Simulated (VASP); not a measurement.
# HgPd (Potarite) (P4/mmm) in VASP: single point with r2SCAN

Aim: the single point of HgPd (Potarite) with r2SCAN.

Everything below comes from runs of VASP 6.6.1. Logs are shortened: lines on timing, memory, paths and dates and some standing lists are left out, and cuts for length are marked.

## Step 1: The cell of the first run

Symmetry: P4/mmm, No. 123, tetragonal system. Conventional cell: a = 3.053 Å, b = 3.053 Å, c = 3.753 Å, α = 90.00°, β = 90.00°, γ = 90.00°. Around Hg (site symmetry 4/mmm) lie 8 Pd at 2.86 Å and 4 Hg at 3.05 Å. Around Pd (site symmetry 4/mmm) lie 8 Hg at 2.86 Å and 4 Pd at 3.05 Å.

## Step 2: Single point, r2SCAN (cell and atoms relaxed by PAW)

File POSCAR:

```
HgPd
1.0
    3.0526958816      0.0000000000      0.0000000000
    0.0000000000      3.0526958816      0.0000000000
    0.0000000000      0.0000000000      3.7534814914
Hg Pd
1 1
Direct
    0.0000000000      0.0000000000      0.0000000000
    0.5000000000      0.5000000000      0.5000000000
```

File INCAR.step1:

```
SYSTEM = HgPd
ALGO = Normal
EDIFF = 1E-4
ENCUT = 520
GGA = PE
ISMEAR = -1
LASPH = .TRUE.
LCHARG = .FALSE.
LREAL = .FALSE.
LWAVE = .TRUE.
NBANDS = 18
NELM = 100
PREC = Accurate
SIGMA = 0.1
```

File INCAR.step2:

```
SYSTEM = HgPd
ALGO = Normal
EDIFF = 1E-6
ENCUT = 520
ISIF = 2
ISMEAR = -1
ISTART = 1
LASPH = .TRUE.
LCHARG = .TRUE.
LELF = .TRUE.
LMIXTAU = .TRUE.
LREAL = .FALSE.
LVHAR = .TRUE.
LWAVE = .FALSE.
METAGGA = R2SCAN
NBANDS = 18
NELM = 100
PREC = Accurate
SIGMA = 0.1
```

File KPOINTS:

```
k-points
0
G
  14 14 12
  0 0 0
```

Potentials or basis: VASP PAW PBE potentials, release 64 (Hg, Pd).

On the command line:

```sh
$ cat potpaw_PBE.64/Hg/POTCAR potpaw_PBE.64/Pd/POTCAR > POTCAR
$ cp INCAR.step1 INCAR
$ mpirun -np 1 vasp_std > vasp.out
$ cp INCAR.step2 INCAR
$ mpirun -np 1 vasp_std > vasp.out
```

OUTCAR:

```text
SYSTEM = HgPd
   EDIFF = 1E-6
   ENCUT = 520
   ISIF = 2
   ISMEAR = -1
   ISTART = 1
   LASPH = .TRUE.
   LREAL = .FALSE.
   METAGGA = R2SCAN
   NELM = 100
   PREC = Accurate

 ion  position               nearest neighbor table
   1  0.000  0.000  0.000-   2 2.86   2 2.86   2 2.86   2 2.86   2 2.86   2 2.86   2 2.86   2 2.86

   2  0.500  0.500  0.500-   1 2.86   1 2.86   1 2.86   1 2.86   1 2.86   1 2.86   1 2.86   1 2.86

  LATTYP: Found a simple tetragonal cell.
 ALAT       =     3.0526958816
 C/A-ratio  =     1.2295628641

  Lattice vectors:

 A1 = (   3.0526958816,   0.0000000000,   0.0000000000)
 A2 = (   0.0000000000,   3.0526958816,   0.0000000000)
 A3 = (   0.0000000000,   0.0000000000,   3.7534814914)

Analysis of symmetry for initial positions (statically):
=====================================================================
 Subroutine PRICEL returns:
 Original cell was already a primitive cell.

 Routine SETGRP: Setting up the symmetry group for a
 simple tetragonal supercell.

 Subroutine GETGRP returns: Found 16 space group operations
 (whereof 16 operations were pure point group operations)
 out of a pool of 16 trial point group operations.

The static configuration has the point symmetry D_4h.

Analysis of symmetry for dynamics (positions and initial velocities):
=====================================================================
 Subroutine PRICEL returns:
 Original cell was already a primitive cell.

 Routine SETGRP: Setting up the symmetry group for a
 simple tetragonal supercell.

 Subroutine GETGRP returns: Found 16 space group operations
 (whereof 16 operations were pure point group operations)
 out of a pool of 16 trial point group operations.

The dynamic configuration has the point symmetry D_4h.

 Subroutine INISYM returns: Found 16 space group operations
 (whereof 16 operations are pure point group operations),
 and found     1 'primitive' translations

----------------------------------------------------------------------------------------

                                     Primitive cell

  volume of cell :      34.9785

  direct lattice vectors                    reciprocal lattice vectors
     3.052695882  0.000000000  0.000000000     0.327579307  0.000000000  0.000000000
     0.000000000  3.052695882  0.000000000     0.000000000  0.327579307  0.000000000
     0.000000000  0.000000000  3.753481491     0.000000000  0.000000000  0.266419324

  length of vectors
     3.052695882  3.052695882  3.753481491     0.327579307  0.327579307  0.266419324

  position of ions in fractional coordinates (direct lattice)
     0.000000000  0.000000000  0.000000000
     0.500000000  0.500000000  0.500000000

  ion indices of the primitive-cell ions
   primitive index   ion index
                 1           1
                 2           2

----------------------------------------------------------------------------------------

 KPOINTS: k-points

Automatic generation of k-mesh.
 Grid dimensions read from file:
 generate k-points for:   14   14   12

 Generating k-lattice:

  Cartesian coordinates                     Fractional coordinates (reciprocal lattice)
     0.023398522  0.000000000  0.000000000     0.071428571  0.000000000  0.000000000
     0.000000000  0.023398522  0.000000000     0.000000000  0.071428571  0.000000000
     0.000000000  0.000000000  0.022201610     0.000000000  0.000000000  0.083333333

  Length of vectors
     0.023398522  0.023398522  0.022201610

  Shift w.r.t. Gamma in fractional coordinates (k-lattice)
     0.000000000  0.000000000  0.000000000

 Subroutine IBZKPT returns following result:
 ===========================================

 Found    252 irreducible k-points:

 Following reciprocal coordinates:
            Coordinates               Weight
  0.000000  0.000000  0.000000      1.000000
  0.071429  0.000000  0.000000      4.000000
  0.142857  0.000000  0.000000      4.000000
  0.214286  0.000000  0.000000      4.000000
  0.285714  0.000000  0.000000      4.000000
  0.357143  0.000000  0.000000      4.000000
[... 16 lines left out ...]
  0.285714  0.214286  0.000000      8.000000
  0.357143  0.214286  0.000000      8.000000
 [... further k-points ...]
   k-points           NKPTS =    252   k-points in BZ     NKDIM =    252   number of bands    NBANDS=     18
   number of dos      NEDOS =    301   number of ions     NIONS =      2
   total plane-waves  NPLWV =  16128
   dimension x,y,z NGX =    24 NGY =   24 NGZ =   28
   dimension x,y,z NGXF=    48 NGYF=   48 NGZF=   56
   ions per type =               1   1
   NGX,Y,Z   is equivalent  to a cutoff of  13.07, 13.07, 12.40 a.u.
   NGXF,Y,Z  is equivalent  to a cutoff of  26.14, 26.14, 24.80 a.u.
 SYSTEM =  HgPd
   PREC   = accura    normal or accurate (medium, high low for compatibility)
   ISTART =      1    job   : 0-new  1-cont  2-samecut
   ICHARG =      0    charge: 1-file 2-atom 10-const
   ISPIN  =      1    spin polarized calculation?
   LNONCOLLINEAR =      F non collinear calculations
   LSORBIT =      F    spin-orbit coupling
   LASPH  =      T    aspherical Exc in radial PAW
   ENCUT  =  520.0 eV  38.22 Ry    6.18 a.u.   5.68  5.68  6.98*2*pi/ulx,y,z
   NELM   =    100;   NELMIN=  2; NELMDL=  0     # of ELM steps
   EDIFF  = 0.1E-05   stopping-criterion for ELM
   LREAL  =      F    real-space projection
   EDIFFG = 0.1E-04   stopping-criterion for IOM
   NSW    =      0    number of steps for IOM
   IBRION =     -1    ionic relax: 0-MD 1-quasi-New 2-CG
   NFREE  =      0    steps in history (QN), initial steepest desc. (CG)
   ISIF   =      2    stress and relaxation
   ISYM   =      2    0-nonsym 1-usesym 2-fastsym
   POTIM  = 0.5000    time-step for ionic-motion
   TEBEG  =    0.0;   TEEND  =   0.0 temperature during run
   PSTRESS=    0.0 pullay stress
   NELECT =      22.0000    total number of electrons
   NUPDOWN=      -1.0000    fix difference up-down
   EMIN   =  10.00;   EMAX   =-10.00  energy-range for DOS
   EFERMI =   0.00;   METHOD = LEGACY
   ISMEAR =    -1;   SIGMA  =   0.10  broadening in eV -4-tet -1-fermi 0-gaus
   EFERMI_NEDOS =   21; number of points for ismear=-14 and -15
   IALGO  =     38    algorithm
   IMIX   =      4    mixing-type and parameters
     AMIX     =   0.40;   BMIX     =  1.00
     AMIX_MAG =   1.60;   BMIX_MAG =  1.00
  volume/ion in A,a.u.               =      17.49       118.02
  Fermi-wavevector in a.u.,A,eV,Ry     =   1.402648  2.650620 26.768382  1.967421
  Thomas-Fermi vector in A             =   2.525388
   LORBIT       =      0    0 simple, 1 ext, 2 COOP (PROOUT), +10 PAW based schemes
   METAGGA = R2SCAN    functional components
   LHFCALC =     F    Hartree Fock is set to
   AEXX    =    0.0000 exact exchange contribution
   IVDW    =     0    specifies the selected vdW correction
   LEPSILON=     F    determine dielectric tensor
   LRPA    =     F    only Hartree local field effects (RPA)
 non-spin polarized calculation
  energy-cutoff  :      520.00
  volume of cell :       34.98
 maximum number of plane-waves:       960
 NGX is ok and might be reduce to    24
   NGX = 11   NGY = 11   NGZ = 13

 number of electron      22.0000001 magnetization

 Free energy of the ion-electron system (eV)
  ---------------------------------------------------
  ext. energy  EPLUGINS =         0.00000000
  ---------------------------------------------------
  free energy    TOTEN  =       -72.70982530 eV

  energy without entropy =      -72.69224841  energy(sigma->0) =      -72.70103685

 E-fermi :   6.5178     XC(G=0): -13.1985

 val. band max:        6.5040985048   @ k =   0.5000   0.0000   0.2500
 cond. band min:       6.5432596815   @ k =   0.3571   0.0714   0.4167
 fundamental gap:      0.0391611767
 Fermi energy:         6.5177972175

 k-point     1 :       0.0000    0.0000    0.0000
  band No.  band energies     occupation
      1      -3.2417      2.00000
      2      -2.3785      2.00000
      3      -2.0185      2.00000
      4      -0.8333      2.00000
      5      -0.8333      2.00000
      6      -0.3866      2.00000
[... 10 lines left out ...]
     17      22.8337      0.00000
     18      23.1108      0.00000

 k-point     2 :       0.0714    0.0000    0.0000
  band No.  band energies     occupation
      1      -3.1361      2.00000
      2      -2.3307      2.00000
      3      -1.9843      2.00000
      4      -0.8665      2.00000
      5      -0.8191      2.00000
      6      -0.4165      2.00000
[... 10 lines left out ...]
     17      22.9146      0.00000
     18      23.4610      0.00000

 k-point     3 :       0.1429    0.0000    0.0000
  band No.  band energies     occupation
      1      -2.8491      2.00000
      2      -2.1714      2.00000
      3      -1.8822      2.00000
      4      -0.9585      2.00000
      5      -0.7790      2.00000
      6      -0.4991      2.00000
[... 10 lines left out ...]
     17      23.0527      0.00000
     18      23.9403      0.00000

 k-point     4 :       0.2143    0.0000    0.0000
  band No.  band energies     occupation
      1      -2.5115      2.00000
      2      -1.8330      2.00000
      3      -1.6922      2.00000
      4      -1.0887      2.00000
      5      -0.7197      2.00000
      6      -0.6162      2.00000
[... 10 lines left out ...]
     17      22.5943      0.00000
     18      22.8339      0.00000

 k-point     5 :       0.2857    0.0000    0.0000
  band No.  band energies     occupation
      1      -2.2770      2.00000
      2      -1.5713      2.00000
      3      -1.2297      2.00000
      4      -1.0746      2.00000
      5      -0.7430      2.00000
      6      -0.6518      2.00000
[... 10 lines left out ...]
     17      21.8734      0.00000
     18      22.2813      0.00000

 k-point     6 :       0.3571    0.0000    0.0000
  band No.  band energies     occupation
      1      -2.1277      2.00000
      2      -1.3898      2.00000
      3      -1.3537      2.00000
      4      -0.8547      2.00000
      5      -0.5887      2.00000
      6      -0.1401      2.00000
[... 10 lines left out ...]
     17      20.4665      0.00000
     18      22.2689      0.00000

 k-point     7 :       0.4286    0.0000    0.0000
  band No.  band energies     occupation
      1      -2.0374      2.00000
      2      -1.4378      2.00000
      3      -1.2615      2.00000
      4      -0.9305      2.00000
      5      -0.5438      2.00000
      6       0.9210      2.00000
[... 10 lines left out ...]
     17      20.7010      0.00000
     18      22.3716      0.00000

 k-point     8 :       0.5000    0.0000    0.0000
  band No.  band energies     occupation
      1      -2.0066      2.00000
      2      -1.4676      2.00000
      3      -1.2149      2.00000
      4      -0.9574      2.00000
      5      -0.5275      2.00000
      6       1.6777      2.00000
[... 10 lines left out ...]
     17      21.7594      0.00000
     18      22.5816      0.00000
[... 229 lines left out ...]
     17      20.5800      0.00000
     18      21.3197      0.00000

 k-point    20 :       0.4286    0.1429    0.0000
  band No.  band energies     occupation
      1      -1.6664      2.00000
      2      -1.5068      2.00000
      3      -1.3440      2.00000
      4      -1.2637      2.00000
      5      -0.8493      2.00000
      6       1.3486      2.00000
[... 10 lines left out ...]
     17      19.0615      0.00000
     18      20.1841      0.00000

 k-point    21 :       0.5000    0.1429    0.0000
  band No.  band energies     occupation
      1      -1.6273      2.00000
      2      -1.5383      2.00000
      3      -1.3612      2.00000
      4      -1.2471      2.00000
      5      -0.8493      2.00000
      6       2.2973      2.00000
[... 10 lines left out ...]
     17      18.3710      0.00000
     18      19.5537      0.00000

 k-point    22 :       0.2143    0.2143    0.0000
  band No.  band energies     occupation
      1      -1.6942      2.00000
      2      -1.5916      2.00000
      3      -1.5689      2.00000
      4      -1.2295      2.00000
      5      -0.9588      2.00000
      6      -0.6203      2.00000
[... 10 lines left out ...]
     17      22.5330      0.00000
     18      23.4005      0.00000

 k-point    23 :       0.2857    0.2143    0.0000
  band No.  band energies     occupation
      1      -1.6182      2.00000
      2      -1.5133      2.00000
      3      -1.3568      2.00000
      4      -1.3040      2.00000
      5      -1.0406      2.00000
      6      -0.1767      2.00000
[... 10 lines left out ...]
     17      21.2281      0.00000
     18      22.0543      0.00000

 k-point    24 :       0.3571    0.2143    0.0000
  band No.  band energies     occupation
      1      -1.6377      2.00000
      2      -1.4867      2.00000
      3      -1.4496      2.00000
      4      -1.1795      2.00000
      5      -1.0945      2.00000
      6       0.6748      2.00000
[... 10 lines left out ...]
     17      20.0944      0.00000
     18      20.5869      0.00000

 [... further k-points ...]

------------------------ aborting loop because EDIFF is reached ----------------------------------------

  FORCE on cell =-STRESS in cart. coord.  units (eV):
  Direction    XX          YY          ZZ          XY          YZ          ZX
  --------------------------------------------------------------------------------------
  -------------------------------------------------------------------------------------
  Total        0.2812310      0.2812310      0.3332575      0.0000000     -0.0000000      0.0000000
  in kB       12.8816759     12.8816759     15.2647289      0.0000000     -0.0000000      0.0000000
  external PRESSURE =      13.6760269 kB  Pullay stress =       0.0000000 kB

 VOLUME and BASIS-vectors are now :
 -----------------------------------------------------------------------------
  energy-cutoff  :      520.00
  volume of cell :       34.98
      direct lattice vectors                 reciprocal lattice vectors
     3.052695882  0.000000000  0.000000000     0.327579307  0.000000000  0.000000000
     0.000000000  3.052695882  0.000000000     0.000000000  0.327579307  0.000000000
     0.000000000  0.000000000  3.753481491     0.000000000  0.000000000  0.266419324

 POSITION                                       TOTAL-FORCE (eV/Angst)
 -----------------------------------------------------------------------------------
      0.00000      0.00000      0.00000         0.000000      0.000000      0.000000
      1.52635      1.52635      1.87674         0.000000      0.000000      0.000000
 -----------------------------------------------------------------------------------
    total drift:                                0.000000      0.000000     -0.000000

  FREE ENERGIE OF THE ION-ELECTRON SYSTEM (eV)
  ---------------------------------------------------
  free  energy   TOTEN  =       -72.7098252969 eV

  energy  without entropy=      -72.6922484059  energy(sigma->0) =      -72.70103685
```

It took 1.9 min on 1 thread of Intel Xeon 6975P-C (Granite Rapids), shared host; peak memory 0.29 GiB.

What came out:

```
Free energy            : -72.7098 eV
Pressure               : 1.4 GPa
Band gap on the k mesh : none (metal or under the smearing width)
```

Stress tensor (GPa, compression positive):
```
1.29 0.00 0.00
0.00 1.29 0.00
0.00 0.00 1.53
```

Caveat: the PAW data sets were made with another functional, which shifts forces and pressure a little. The run has no spin-orbit coupling, so splittings on Hg are missing.
